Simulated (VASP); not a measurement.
# EuZn (P1) in VASP: further runs

The runs below take EuZn through single point, with PBEsol+D4.

All numbers are computed with VASP 6.6.1; they aren't measurements. Logs are shortened: lines on timing, memory, paths and dates and some standing lists are left out, and cuts for length are marked.

## (1) The cell of the first run

The typed cell holds 2 atoms: a = 3.800 Å, b = 3.815 Å, c = 3.789 Å, α = 90.36°, β = 90.68°, γ = 88.62°.

## (2) Single point, PBEsol+D4, collinear spin, ferromagnetic start

Contents of INCAR:

```
SYSTEM = EuZn
PREC = Accurate
ENCUT = 520
EDIFF = 1E-6
ISMEAR = 1
SIGMA = 0.05
LREAL = .False.
LASPH = .True.
NELM = 150
ALGO = Normal
ISIF = 2
LWAVE = .False.
LCHARG = .False.
ISPIN = 2
MAGMOM = 7 0
LORBIT = 11
LMAXMIX = 6
GGA = PS
IVDW = 13
NBANDS = 26
```

Contents of KPOINTS:

```
Automatic mesh
0
Gamma
  5 5 5
  0 0 0
```

Contents of POSCAR:

```
EuZn
1.0
    3.7999156142      0.0457634723     -0.0223126877
    0.0457634723      3.8150303387     -0.0117803005
   -0.0223126877     -0.0117803005      3.7891236610
Eu Zn
1 1
Direct
    0.9984500000      0.0103600000      0.9966400000
    0.5048500000      0.5070000000      0.4875900000
```

Potentials or basis: VASP PAW PBE potentials, release 64 (Eu, Zn).

Launch:

```
$ cat potpaw_PBE.64/Eu/POTCAR potpaw_PBE.64/Zn/POTCAR > POTCAR
$ mpirun -np 1 vasp_std > vasp.out
```

OUTCAR:

```text
SYSTEM = EuZn
   PREC = Accurate
   ENCUT = 520
   EDIFF = 1E-6
   ISMEAR = 1
   LREAL = .False.
   LASPH = .True.
   NELM = 150
   ISIF = 2
   ISPIN = 2
   LORBIT = 11
   GGA = PS
   IVDW = 13

 ion  position               nearest neighbor table
   1  0.998  0.010  0.997-   2 3.23   2 3.26   2 3.26   2 3.29
   2  0.505  0.507  0.488-   1 3.23   1 3.26   1 3.26   1 3.29

  LATTYP: Found a triclinic cell.
 ALAT       =     3.8002566790
 B/A-ratio  =     1.3998743269
 C/A-ratio  =     0.9970925619
 COS(alpha) =     0.0039324391
 COS(beta)  =     0.0117966265
 COS(gamma) =     0.6970994723

  Lattice vectors:

 A1 = (   3.7999156142,   0.0457634723,  -0.0223126877)
 A2 = (   3.7541521419,  -3.7692668664,  -0.0105323872)
 A3 = (   0.0223126877,   0.0117803005,  -3.7891236610)

Analysis of symmetry for initial positions (statically):
=====================================================================
 Subroutine PRICEL returns:
 Original cell was already a primitive cell.

 Routine SETGRP: Setting up the symmetry group for a
 triclinic supercell.

 Subroutine GETGRP returns: Found  1 space group operations
 (whereof  1 operations were pure point group operations)
 out of a pool of  2 trial point group operations.

The static configuration has the point symmetry C_1 .

Analysis of symmetry for dynamics (positions and initial velocities):
=====================================================================
 Subroutine PRICEL returns:
 Original cell was already a primitive cell.

 Routine SETGRP: Setting up the symmetry group for a
 triclinic supercell.

 Subroutine GETGRP returns: Found  1 space group operations
 (whereof  1 operations were pure point group operations)
 out of a pool of  2 trial point group operations.

The dynamic configuration has the point symmetry C_1 .

Analysis of structural, dynamic, and magnetic symmetry:
=====================================================================
 Subroutine PRICEL returns:
 Original cell was already a primitive cell.

 Routine SETGRP: Setting up the symmetry group for a
 triclinic supercell.

 Subroutine GETGRP returns: Found  1 space group operations
 (whereof  1 operations were pure point group operations)
 out of a pool of  2 trial point group operations.

The overall configuration has the point symmetry C_1 .

 Subroutine INISYM returns: Found  1 space group operations
[... 117 lines left out ...]
     AMIX_MAG =   1.60;   BMIX_MAG =  1.00
  volume/ion in A,a.u.               =      27.46       185.31
  Fermi-wavevector in a.u.,A,eV,Ry     =   1.323217  2.500518 23.822495  1.750904
  Thomas-Fermi vector in A             =   2.452841
   LORBIT       =     11    0 simple, 1 ext, 2 COOP (PROOUT), +10 PAW based schemes
   GGA     = PS    functional components
   LHFCALC =     F    Hartree Fock is set to
   AEXX    =    0.0000 exact exchange contribution
   IVDW    =    13    specifies the selected vdW correction
   LEPSILON=     F    determine dielectric tensor
   LRPA    =     F    only Hartree local field effects (RPA)
 spin polarized calculation
 Methfessel and Paxton  Order N= 1 SIGMA  =   0.05
  energy-cutoff  :      520.00
  volume of cell :       54.92
 maximum number of plane-waves:      1493
   NGX = 15   NGY = 15   NGZ = 15

 number of electron      28.9999998 magnetization       6.9829740

 Free energy of the ion-electron system (eV)
  ---------------------------------------------------
  ext. energy  EPLUGINS =         0.00000000
  ---------------------------------------------------
  free energy    TOTEN  =       -13.75719221 eV

  energy without entropy =      -13.75632957  energy(sigma->0) =      -13.75690466

 E-fermi :   2.0694     XC(G=0):  -9.9557

 val. band max:        2.0682631807   @ k =  -0.4000   0.2000   0.4000
 cond. band min:       2.0708932471   @ k =  -0.4000  -0.4000   0.2000
 fundamental gap:      0.0026300665
 Fermi energy:         2.0693521548

 spin component 1

 k-point     1 :       0.0000    0.0000    0.0000
  band No.  band energies     occupation
      1     -39.3335      1.00000
      2     -17.9623      1.00000
      3     -17.9495      1.00000
      4     -17.9373      1.00000
      5      -4.9000      1.00000
      6      -4.8978      1.00000
[... 685 lines left out ...]
     25      10.3332      0.00000
     26      10.5930      0.00000

 [... further k-points ...]

 spin component 2

 k-point     1 :       0.0000    0.0000    0.0000
  band No.  band energies     occupation
      1     -36.2917      1.00000
      2     -15.7162      1.00000
      3     -15.7000      1.00000
      4     -15.6845      1.00000
      5      -4.8890      1.00000
      6      -4.8882      1.00000
[... 685 lines left out ...]
     25      11.0705      0.00000
     26      11.2115      0.00000

 [... further k-points ...]

------------------------ aborting loop because EDIFF is reached ----------------------------------------

  DFT-D4 for vdW energy calculation

  Edisp (eV):   -0.26778

  FORCE on cell =-STRESS in cart. coord.  units (eV):
  Direction    XX          YY          ZZ          XY          YZ          ZX
  --------------------------------------------------------------------------------------
  -------------------------------------------------------------------------------------
  Total      -1.63848    -1.68448    -1.57012    -0.15808     0.03781     0.06326
  in kB     -47.79945   -49.14129   -45.80517    -4.61174     1.10291     1.84546
  external pressure =      -47.58 kB  Pullay stress =        0.00 kB

 VOLUME and BASIS-vectors are now :
 -----------------------------------------------------------------------------
  energy-cutoff  :      520.00
  volume of cell :       54.92
      direct lattice vectors                 reciprocal lattice vectors
     3.799915614  0.045763472 -0.022312688     0.263210750 -0.003152608  0.001540145
     0.045763472  3.815030339 -0.011780301    -0.003152608  0.262161390  0.000796489
    -0.022312688 -0.011780301  3.789123661     0.001540145  0.000796489  0.263924811

 POSITION                                       TOTAL-FORCE (eV/Angst)
 -----------------------------------------------------------------------------------
      3.77226      0.07348      3.75399         0.042522     -0.028653     -0.057506
      1.93071      1.95158      1.83030        -0.042522      0.028653      0.057506
 -----------------------------------------------------------------------------------
    total drift:                                0.000090      0.000356     -0.000416

  FREE ENERGIE OF THE ION-ELECTRON SYSTEM (eV)
  ---------------------------------------------------
  free  energy   TOTEN  =       -14.0249761097 eV

  energy  without entropy=      -14.0241134692  energy(sigma->0) =      -14.02468856

 total charge

# of ion       s       p       d       f       tot
--------------------------------------------------
    1        2.061   5.697   0.323   6.603  14.684
    2        0.691   0.312   9.694   0.000  10.697
--------------------------------------------------
tot          2.752   6.009  10.017   6.603  25.380

 magnetization (x)

# of ion       s       p       d       f       tot
--------------------------------------------------
    1       -0.003  -0.095   0.078   6.588   6.569
    2       -0.014   0.012   0.004   0.000   0.002
--------------------------------------------------
tot         -0.017  -0.082   0.082   6.588   6.571
```

OSZICAR:

```text
N       E                     dE             d eps       ncg     rms          rms(c)
DAV:   1     0.172245659484E+03    0.17225E+03   -0.11475E+04  8704   0.472E+03
DAV:   2     0.173982043299E+02   -0.15485E+03   -0.13275E+03  8076   0.337E+02
DAV:   3    -0.870457047217E+01   -0.26103E+02   -0.25500E+02  9184   0.126E+02
DAV:   4    -0.115101458039E+02   -0.28056E+01   -0.27827E+01 12468   0.299E+01
DAV:   5    -0.116640190296E+02   -0.15387E+00   -0.15363E+00 11462   0.861E+00    0.316E+01
DAV:   6    -0.146377682357E+02   -0.29737E+01   -0.39770E+00  9144   0.270E+01    0.231E+01
DAV:   7    -0.137630189800E+02    0.87475E+00   -0.79510E-01 11158   0.882E+00    0.708E+00
DAV:   8    -0.138269578397E+02   -0.63939E-01   -0.16440E-01 10848   0.826E+00    0.631E+00
DAV:   9    -0.137570975025E+02    0.69860E-01   -0.87777E-02  8166   0.659E+00    0.266E+00
DAV:  10    -0.137612781242E+02   -0.41806E-02   -0.16012E-02 11488   0.191E+00    0.203E+00
DAV:  11    -0.137588238900E+02    0.24542E-02   -0.32930E-03 11312   0.929E-01    0.107E+00
DAV:  12    -0.137576213677E+02    0.12025E-02   -0.90426E-04 12320   0.560E-01    0.659E-01
DAV:  13    -0.137571192242E+02    0.50214E-03   -0.55899E-04 10656   0.502E-01    0.193E-01
DAV:  14    -0.137571660393E+02   -0.46815E-04   -0.14649E-04 12136   0.117E-01    0.910E-02
DAV:  15    -0.137571903397E+02   -0.24300E-04   -0.28454E-05 11444   0.847E-02    0.504E-02
DAV:  16    -0.137571917784E+02   -0.14387E-05   -0.22380E-05 11276   0.102E-01    0.240E-02
DAV:  17    -0.137571922106E+02   -0.43215E-06   -0.30972E-06  8230   0.292E-02
   1 F= -.14024976E+02 E0= -.14024689E+02  d E =-.862640E-03  mag=     6.9801
```

Wall time 3 min (1 thread of Intel Xeon 6975P-C, shared host); peak memory 0.29 GiB.

What came out:

```yaml
Free_energy: -14.0250 eV
Pressure: -4.8 GPa
Largest_force: 0.077 eV/Å
Band_gap_on_the_k_mesh: zero (filled and empty bands overlap)
Net_moment: 6.98 μB per cell
Site_moments: Eu +6.57; Zn +0.00 μB
Valence_electrons_inside_the_program's_atomic_spheres: Eu 14.68; Zn 10.70
Dispersion_energy_per_atom: -0.134 eV
```

Forces on the atoms (eV/Å):
```
Eu   0.043 -0.029 -0.058
Zn  -0.043  0.029  0.058
```

Caveat: the cell stands under tension; the PAW data sets were made with another functional, which shifts forces and pressure a little; spin-orbit coupling is left out, which moves the levels of the heavy elements; semilocal functionals describe open f shells poorly, which spoils levels, moments and volumes. The state reached can hang on the start; a lower one may exist.

(Continued in part 2 of 2.)
